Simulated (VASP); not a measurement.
# What spin-orbit coupling changes in ZrO2 (Cubic zirconia), part 4 of 4

Aim: run bands, DOS and a relaxation of ZrO2 (Cubic zirconia) twice, without and with spin-orbit coupling. All runs use r2SCAN. The start is a cell from a database of measured crystal structures.

VASP 6.6.1, plane waves and PAW; the level of theory is named at each step.

So far, gap on the k-mesh (eV): step 2 (reference run, r2SCAN) 4.00; step 5 (total and projected DOS (r2SCAN)) 4.00; step 6 (total and projected DOS (r2SCAN + SOC)) 4.00; step 7 (relaxing cell and atoms (r2SCAN)) 3.96.

The database entry behind the starting cell differs from later determinations by our own check (about 0.5 % short), so it need not match the best structure at ambient conditions.

## (8) Relaxing cell and atoms (r2SCAN + SOC)

This step: r2SCAN, spin-orbit coupling; plane waves and PAW (Zr_sv, O) (VASP 6.6.1).

The same relaxation with spinors and spin-orbit coupling.

INCAR reads:

```
SYSTEM = ZrO2
PREC = Accurate
ENCUT = 520
EDIFF = 1E-06
NELM = 100
ISMEAR = -1
SIGMA = 0.05
LREAL = .FALSE.
ALGO = Normal
METAGGA = R2SCAN
LASPH = .TRUE.
LNONCOLLINEAR = .TRUE.
MAGMOM = 0 0 0 0 0 0 0 0 0
NBANDS = 36
GGA_COMPAT = .FALSE.
LSORBIT = .TRUE.
LMAXMIX = 4
LORBIT = 11
LWAVE = .FALSE.
LCHARG = .FALSE.
KPAR = 4
IBRION = 2
NSW = 60
ISIF = 3
EDIFFG = -0.01
```

POSCAR reads:

```
ZrO2
1.0
    0.0000000000      2.5350000000      2.5350000000
    2.5350000000      0.0000000000      2.5350000000
    2.5350000000      2.5350000000      0.0000000000
Zr O
1 2
Direct
    0.0000000000      0.0000000000      0.0000000000
    0.2500000000      0.2500000000      0.2500000000
    0.7500000000      0.7500000000      0.7500000000
```

KPOINTS reads:

```
Automatic mesh
0
Gamma
7 7 7
0 0 0
```

PAW data sets: Zr_sv and O (PBE family, release 64).

Launch:

```bash
$ mpirun -np 4 vasp_ncl
```

What it wrote:

```text
[... set-up lines as in an earlier step ...]
 entering main loop
       N       E                     dE             d eps       ncg     rms          rms(c)
[... 15 cycles as in an earlier step ...]
   1 F= -.45914200E+02 E0= -.45914200E+02  d E =-.459142E+02  mag=     0.0000     0.0000    -0.0000
 curvature:   0.00 expect dE= 0.000E+00 dE for cont linesearch  0.000E+00
 trial: gam= 0.00000 g(F)=  0.240E-47 g(S)=  0.231E-01 ort = 0.000E+00 (trialstep = 0.100E+01)
 search vector abs. value=  0.231E-01
 bond charge predicted
       N       E                     dE             d eps       ncg     rms          rms(c)
DAV:   1    -0.460379049337E+02   -0.12370E+00   -0.49252E+00  1496   0.221E+01    0.411E+00
DAV:   2    -0.459382246069E+02    0.99680E-01   -0.45411E-01  1756   0.536E+00    0.177E+00
DAV:   3    -0.459091597711E+02    0.29065E-01   -0.46431E-02  1816   0.223E+00    0.391E-01
DAV:   4    -0.459067118441E+02    0.24479E-02   -0.20022E-02  2096   0.102E+00    0.345E-01
DAV:   5    -0.459074114285E+02   -0.69958E-03   -0.12588E-03  1740   0.219E-01    0.134E-01
DAV:   6    -0.459078782729E+02   -0.46684E-03   -0.10598E-03  2240   0.168E-01    0.380E-02
DAV:   7    -0.459078774053E+02    0.86764E-06   -0.16298E-05  1576   0.339E-02    0.167E-02
DAV:   8    -0.459078763622E+02    0.10431E-05   -0.32466E-06  1656   0.174E-02    0.397E-03
DAV:   9    -0.459078764806E+02   -0.11847E-06   -0.60325E-07   752   0.751E-03
   2 F= -.45907876E+02 E0= -.45907876E+02  d E =0.632318E-02  mag=     0.0000     0.0000     0.0000
 trial-energy change:    0.006323  1 .order    0.006054   -0.023116    0.035223
 step:   0.3896(harm=  0.3962)  dis= 0.00000  next Energy=   -45.918687 (dE=-0.449E-02)
 bond charge predicted
       N       E                     dE             d eps       ncg     rms          rms(c)
DAV:   1    -0.459692898715E+02   -0.61414E-01   -0.18447E+00  1492   0.135E+01    0.257E+00
DAV:   2    -0.459294803644E+02    0.39810E-01   -0.16146E-01  1652   0.325E+00    0.106E+00
DAV:   3    -0.459188023957E+02    0.10678E-01   -0.18664E-02  1860   0.138E+00    0.212E-01
DAV:   4    -0.459181583886E+02    0.64401E-03   -0.53137E-03  2152   0.543E-01    0.210E-01
DAV:   5    -0.459184881760E+02   -0.32979E-03   -0.44489E-04  1944   0.128E-01    0.718E-02
DAV:   6    -0.459186540815E+02   -0.16591E-03   -0.34552E-04  2196   0.965E-02    0.233E-02
DAV:   7    -0.459186556121E+02   -0.15306E-05   -0.39152E-06  1580   0.185E-02    0.109E-02
DAV:   8    -0.459186553962E+02    0.21587E-06   -0.12953E-06  1376   0.120E-02
   3 F= -.45918655E+02 E0= -.45918655E+02  d E =-.445574E-02  mag=     0.0000    -0.0000     0.0000
 curvature:  -0.20 expect dE=-0.560E-06 dE for cont linesearch -0.560E-06
 trial: gam= 0.00000 g(F)=  0.592E-48 g(S)=  0.283E-05 ort =-0.256E-03 (trialstep = 0.878E+00)
 search vector abs. value=  0.283E-05
 reached required accuracy - stopping structural energy minimisation
```

It took 5.5 min on 4 MPI ranks of AMD EPYC 7R43, shared host; peak memory 1.1 GiB.

From OUTCAR (step 8):

```text
   NELECT =      24.0000    total number of electrons

 E-fermi :   8.0571

 k-point     1 :       0.0000    0.0000    0.0000
  band No.  band energies     occupation
    ...
     20       6.3055      1.00000
     21       6.3771      1.00000
     22       6.3771      1.00000
     23       6.3771      1.00000
     24       6.3771      1.00000
     25      10.7670      0.00000
     26      10.7670      0.00000
     27      10.7670      0.00000
     28      10.7670      0.00000
     29      14.0694      0.00000
    ...

  Total       -0.0076571     -0.0076571     -0.0076571      0.0000000      0.0000000      0.0000000
  in kB       -0.3716845     -0.3716845     -0.3716845      0.0000000      0.0000000      0.0000000
  external PRESSURE =      -0.3716845 kB  Pullay stress =       0.0000000 kB

 POSITION                                       TOTAL-FORCE (eV/Angst)
 -----------------------------------------------------------------------------------
      0.00000      0.00000      0.00000        -0.000000      0.000000     -0.000000
      1.27300      1.27300      1.27300        -0.000000     -0.000000     -0.000000
      3.81899      3.81899      3.81899         0.000000      0.000000      0.000000
 -----------------------------------------------------------------------------------
    total drift:                                0.000000      0.000000      0.000000

  FREE ENERGIE OF THE ION-ELECTRON SYSTEM (eV)
  ---------------------------------------------------
  free  energy   TOTEN  =       -45.9186553962 eV

  energy  without entropy=      -45.9186553962  energy(sigma->0) =      -45.91865540

 Spin-Orbit-Coupling matrix elements
 Ion:    1  E_soc:     -0.1260122
 Ion:    2  E_soc:     -0.0002592
 Ion:    3  E_soc:     -0.0002592

 magnetization (x)
# of ion       s       p       d       tot
------------------------------------------
    1        0.000   0.000   0.000   0.000
    2        0.000   0.000   0.000   0.000
    3       -0.000  -0.000   0.000  -0.000
--------------------------------------------------
tot         -0.000  -0.000   0.000  -0.000

 magnetization (y)
# of ion       s       p       d       tot
------------------------------------------
    1        0.000   0.000   0.000   0.000
    2       -0.000   0.000   0.000  -0.000
    3        0.000   0.000   0.000   0.000
--------------------------------------------------
tot         -0.000   0.000   0.000   0.000

 magnetization (z)
# of ion       s       p       d       tot
------------------------------------------
    1       -0.000   0.000  -0.000  -0.000
    2        0.000  -0.000   0.000  -0.000
    3       -0.000  -0.000   0.000  -0.000
--------------------------------------------------
tot         -0.000  -0.000  -0.000  -0.000

[... 8 parts as in an earlier step ...]

[... 10 further parts left out ...]
```

The steps of the relaxation:

```csv
step,energy less that of the first step (eV),largest force (eV/Å),pressure (GPa),volume (Å³)
1,0.0000,0.0000,3.40,32.58
2,0.0063,0.0000,-5.02,33.68
3,-0.0045,0.0000,-0.04,33.01
```

```csv
"conventional cell, symmetrised",before,after,change
a (Å),5.070,5.092,+0.4 %
b (Å),5.070,5.092,+0.4 %
c (Å),5.070,5.092,+0.4 %
volume (Å³/atom),10.86,11.00,+1.3 %
```

Final coordinates:

```xyz
3
Lattice="0.0000 2.5460 2.5460 2.5460 0.0000 2.5460 2.5460 2.5460 0.0000" Properties=species:S:1:pos:R:3 pbc="T T T"
Zr    0.0000    0.0000    0.0000
O     1.2730    1.2730    1.2730
O     3.8190    3.8190    3.8190
```

This step gave:

| Quantity | Value |
| --- | --- |
| bands | 36 |
| free energy (TOTEN) | -45.92 eV |
| pressure | -0.03717 GPa |
| SCF cycles over all ionic steps | 32 |
| gap on the k-mesh | 3.956 eV |
| least direct gap on the k-mesh | 4.390 eV |

On-site spin-orbit energy by atom:

```csv
atom,on-site spin-orbit energy (eV)
Zr1,-0.126
O2,0.000
O3,0.000
```

The cell ends at 11.00 Å³/atom, under 0.05 % from the run without the coupling. The run took 5.6 times the core time, with 36 spinor bands against 18.

The cell grew by 1.3 % in volume.

## (9) Side by side

| quantity | without | with spin-orbit coupling |
| --- | --- | --- |
| gap (eV) | 3.907 | 3.905 |
| splitting of the valence top at Γ (eV) | 0 | 0.072 |
| core minutes, bands | 7.8 | 32 |
| core minutes, DOS | 2.1 | 9.3 |
| relaxed volume (Å³/atom) | 11.00 | 11.00 |
| core minutes, relaxation | 3.9 | 22 |

## (10) Outcome

| Quantity | Value |
| --- | --- |
| gap (eV), without → with | 3.907 → 3.905 |
| splitting of the valence top at Γ (eV), without → with | 0 → 0.072 |
| relaxed volume (Å³/atom), without → with | 11.00 → 11.00 |

**Reading.** Spin-orbit coupling moves the gap of ZrO2 (Cubic zirconia) from 3.91 to 3.91 eV. The valence top at Γ, threefold or sixfold with spin, splits into a fourfold and a twofold level, 0.07 eV apart. The relaxed volume moves by under 0.05 %. The spinor runs cost 4.2 to 5.6 times as much, on a shared host. Semilocal functionals usually underestimate gaps.

[Lines on the potential files, build, host, timing and source positions are cut from VASP's logs without a mark.]

[Logs are printed without paths, hosts, clocks, repeated set-up lines and the standing remarks that a program may print on its own settings, such as how far it seeks lower states.]

[Hosts, paths, dates, database ids (printed as entryN), source tags and the programs' standing remarks are cut or masked in the printed files.]

[A measured line is paired with the nearest computed mode of its activity, which favours agreement.]

[In band tables of VASP the shares of atoms and orbitals are scaled to a sum of 1 inside the atoms' spheres.]
